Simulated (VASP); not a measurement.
# LaSb (Fm-3m) in VASP: single point with r2SCAN

Aim: the single point of LaSb with r2SCAN.

All numbers are computed with VASP 6.6.1; they aren't measurements. Logs are shortened: lines on timing, memory, paths and dates and some standing lists are left out, and cuts for length are marked.

**1. The cell of the first run**

The structure is cubic, space group Fm-3m (No. 225). Conventional cell: a = 6.490 Å, b = 6.490 Å, c = 6.490 Å, α = 90.00°, β = 90.00°, γ = 90.00°. Within 4.3 Å of La (site symmetry m-3m) lie 6 Sb at 3.25 Å. Within 4.3 Å of Sb (site symmetry m-3m) lie 6 La at 3.25 Å.

**2. Single point, r2SCAN**

Input file POSCAR:

```
LaSb
1.0
    0.0000000000      3.2450000000      3.2450000000
    3.2450000000      0.0000000000      3.2450000000
    3.2450000000      3.2450000000      0.0000000000
La Sb
1 1
Direct
    0.0000000000      0.0000000000      0.0000000000
    0.5000000000      0.5000000000      0.5000000000
```

Input file INCAR.step1:

```
PREC = Accurate ; ENCUT = 520
ISMEAR = 1 ; SIGMA = 0.15
LREAL = False ; LASPH = True
NELM = 80 ; NBANDS = 15
GGA = PE ; ALGO = Normal
EDIFF = 1E-4 ; LWAVE = True
LCHARG = False
```

Input file INCAR.step2:

```
PREC = Accurate ; ENCUT = 520
EDIFF = 1E-7 ; ISMEAR = 1
SIGMA = 0.15 ; LREAL = False
LASPH = True ; NELM = 80
ALGO = Normal ; ISIF = 2
LWAVE = False ; LCHARG = False
METAGGA = R2SCAN ; LMIXTAU = True
NBANDS = 15 ; ISTART = 1
```

Input file KPOINTS:

```
regular mesh
0
Gamma
  9 9 9
```

Potentials or basis: VASP PAW PBE potentials, release 64 (La, Sb).

Command:

```sh
$ cat potpaw_PBE.64/La/POTCAR potpaw_PBE.64/Sb/POTCAR > POTCAR
$ cp INCAR.step1 INCAR
$ mpirun -np 1 vasp_std > vasp.out
$ cp INCAR.step2 INCAR
$ mpirun -np 1 vasp_std > vasp.out
```

OUTCAR:

```text
PREC = Accurate
   ENCUT = 520
   EDIFF = 1E-7
   ISMEAR = 1
   LREAL = False
   LASPH = True
   NELM = 80
   ISIF = 2
   METAGGA = R2SCAN
   ISTART = 1

 ion  position               nearest neighbor table
   1  0.000  0.000  0.000-   2 3.25   2 3.25   2 3.25   2 3.25   2 3.25   2 3.25
   2  0.500  0.500  0.500-   1 3.25   1 3.25   1 3.25   1 3.25   1 3.25   1 3.25

  LATTYP: Found a face centered cubic cell.
 ALAT       =     6.4900000000

  Lattice vectors:

 A1 = (   0.0000000000,   3.2450000000,   3.2450000000)
 A2 = (   3.2450000000,   0.0000000000,   3.2450000000)
 A3 = (   3.2450000000,   3.2450000000,   0.0000000000)

Analysis of symmetry for initial positions (statically):
=====================================================================
 Subroutine PRICEL returns:
 Original cell was already a primitive cell.

 Routine SETGRP: Setting up the symmetry group for a
 face centered cubic supercell.

 Subroutine GETGRP returns: Found 48 space group operations
 (whereof 48 operations were pure point group operations)
 out of a pool of 48 trial point group operations.

The static configuration has the point symmetry O_h .

Analysis of symmetry for dynamics (positions and initial velocities):
=====================================================================
 Subroutine PRICEL returns:
 Original cell was already a primitive cell.

 Routine SETGRP: Setting up the symmetry group for a
 face centered cubic supercell.

 Subroutine GETGRP returns: Found 48 space group operations
 (whereof 48 operations were pure point group operations)
 out of a pool of 48 trial point group operations.

The dynamic configuration has the point symmetry O_h .

 Subroutine INISYM returns: Found 48 space group operations
 (whereof 48 operations are pure point group operations),
 and found     1 'primitive' translations

----------------------------------------------------------------------------------------

                                     Primitive cell

  volume of cell :      68.3399

  direct lattice vectors                    reciprocal lattice vectors
     0.000000000  3.245000000  3.245000000    -0.154083205  0.154083205  0.154083205
     3.245000000  0.000000000  3.245000000     0.154083205 -0.154083205  0.154083205
     3.245000000  3.245000000  0.000000000     0.154083205  0.154083205 -0.154083205

  length of vectors
     4.589123010  4.589123010  4.589123010     0.266879940  0.266879940  0.266879940

  position of ions in fractional coordinates (direct lattice)
     0.000000000  0.000000000  0.000000000
     0.500000000  0.500000000  0.500000000

  ion indices of the primitive-cell ions
[... 89 lines left out ...]
   EFERMI =   0.00;   METHOD = LEGACY
   ISMEAR =     1;   SIGMA  =   0.15  broadening in eV -4-tet -1-fermi 0-gaus
   EFERMI_NEDOS =   21; number of points for ismear=-14 and -15
   IALGO  =     38    algorithm
   IMIX   =      4    mixing-type and parameters
     AMIX     =   0.40;   BMIX     =  1.00
     AMIX_MAG =   1.60;   BMIX_MAG =  1.00
  volume/ion in A,a.u.               =      34.17       230.59
  Fermi-wavevector in a.u.,A,eV,Ry     =   1.008998  1.906729 13.851767  1.018076
  Thomas-Fermi vector in A             =   2.141899
   LORBIT       =      0    0 simple, 1 ext, 2 COOP (PROOUT), +10 PAW based schemes
   METAGGA = R2SCAN    functional components
   LHFCALC =     F    Hartree Fock is set to
   AEXX    =    0.0000 exact exchange contribution
   IVDW    =     0    specifies the selected vdW correction
   LEPSILON=     F    determine dielectric tensor
   LRPA    =     F    only Hartree local field effects (RPA)
 non-spin polarized calculation
 Methfessel and Paxton  Order N= 1 SIGMA  =   0.15
  energy-cutoff  :      520.00
  volume of cell :       68.34
 maximum number of plane-waves:      1856
 NGX is ok and might be reduce to    36
   NGX = 17   NGY = 17   NGZ = 17

 number of electron      15.9999999 magnetization

 Free energy of the ion-electron system (eV)
  ---------------------------------------------------
  ext. energy  EPLUGINS =         0.00000000
  ---------------------------------------------------
  free energy    TOTEN  =       -58.49752624 eV

  energy without entropy =      -58.49755409  energy(sigma->0) =      -58.49753552

 E-fermi :   6.6965     XC(G=0):  -9.8687

 val. band max:        6.6481293215   @ k =   0.4444   0.4444   0.0000
 cond. band min:       6.8780353225   @ k =   0.0000   0.0000   0.0000
 fundamental gap:      0.2299060010
 Fermi energy:         6.6964522836

 k-point     1 :       0.0000    0.0000    0.0000
  band No.  band energies     occupation
      1     -27.0027      2.00000
      2     -10.1936      2.00000
      3     -10.1936      2.00000
      4     -10.1936      2.00000
      5      -2.6097      2.00000
      6       6.8780     -0.07085
      7       6.8780     -0.07085
      8       6.8780     -0.07085
      9       8.1875     -0.00000
     10       8.1875     -0.00000
     11       8.1875     -0.00000
     12       8.8079     -0.00000
     13       8.8079     -0.00000
     14       9.0747     -0.00000
[... 401 lines left out ...]
      2     -10.4367      2.00000
      3     -10.2906      2.00000
      4     -10.2906      2.00000
      5      -2.0060      2.00000
      6       4.9384      2.00000
      7       6.3225      2.00239
      8       6.3225      2.00239
      9       6.6481      1.51516
     10       9.2562     -0.00000
     11       9.2850     -0.00000
     12       9.3350     -0.00000
     13       9.3350     -0.00000
     14       9.4271     -0.00000
     15       9.7543      0.00000

 [... further k-points ...]

------------------------ aborting loop because EDIFF is reached ----------------------------------------

  FORCE on cell =-STRESS in cart. coord.  units (eV):
  Direction    XX          YY          ZZ          XY          YZ          ZX
  --------------------------------------------------------------------------------------
  -------------------------------------------------------------------------------------
  Total        0.8137621      0.8137621      0.8137621     -0.0000000      0.0000000      0.0000000
  in kB       19.0780475     19.0780475     19.0780475     -0.0000000      0.0000000      0.0000000
  external PRESSURE =      19.0780475 kB  Pullay stress =       0.0000000 kB

 VOLUME and BASIS-vectors are now :
 -----------------------------------------------------------------------------
  energy-cutoff  :      520.00
  volume of cell :       68.34
      direct lattice vectors                 reciprocal lattice vectors
     0.000000000  3.245000000  3.245000000    -0.154083205  0.154083205  0.154083205
     3.245000000  0.000000000  3.245000000     0.154083205 -0.154083205  0.154083205
     3.245000000  3.245000000  0.000000000     0.154083205  0.154083205 -0.154083205

 POSITION                                       TOTAL-FORCE (eV/Angst)
 -----------------------------------------------------------------------------------
      0.00000      0.00000      0.00000        -0.000000     -0.000000      0.000000
      3.24500      3.24500      3.24500         0.000000      0.000000     -0.000000
 -----------------------------------------------------------------------------------
    total drift:                                0.000000      0.000000     -0.000000

  FREE ENERGIE OF THE ION-ELECTRON SYSTEM (eV)
  ---------------------------------------------------
  free  energy   TOTEN  =       -58.4975262385 eV

  energy  without entropy=      -58.4975540939  energy(sigma->0) =      -58.49753552
```

OSZICAR.step1:

```text
N       E                     dE             d eps       ncg     rms          rms(c)
DAV:   1     0.134444882982E+03    0.13444E+03   -0.54201E+03  1050   0.126E+03
DAV:   2     0.246350522731E+01   -0.13198E+03   -0.12175E+03  1373   0.190E+02
DAV:   3    -0.109632308786E+02   -0.13427E+02   -0.13143E+02  1522   0.101E+02
DAV:   4    -0.115993687210E+02   -0.63614E+00   -0.62855E+00  1979   0.167E+01
DAV:   5    -0.116137628458E+02   -0.14394E-01   -0.14390E-01  1319   0.260E+00    0.353E+00
DAV:   6    -0.115585179479E+02    0.55245E-01   -0.15361E-01  1583   0.197E+00    0.226E+00
DAV:   7    -0.115685085411E+02   -0.99906E-02   -0.12228E-01  1653   0.234E+00    0.716E-01
DAV:   8    -0.115729581984E+02   -0.44497E-02   -0.13887E-02  1979   0.973E-01    0.168E-01
DAV:   9    -0.115728002804E+02    0.15792E-03   -0.61947E-04  1656   0.260E-01    0.628E-02
DAV:  10    -0.115728053989E+02   -0.51185E-05   -0.49783E-05  1134   0.996E-02
   1 F= -.11572805E+02 E0= -.11572883E+02  d E =0.233927E-03
```

It took 3.3 min on 1 thread of AMD EPYC 7R13 (Zen 3), shared host; peak memory 0.21 GiB.

Results:

```yaml
Free_energy: -58.4975 eV
Pressure: 1.9 GPa
Band_gap_on_the_k_mesh: zero (bands 8 and 9 overlap by 0.23 eV)
```

Caveat: the PAW data sets were made with another functional, which shifts forces and pressure a little; spin-orbit coupling is left out, which moves the levels of the heavy elements.
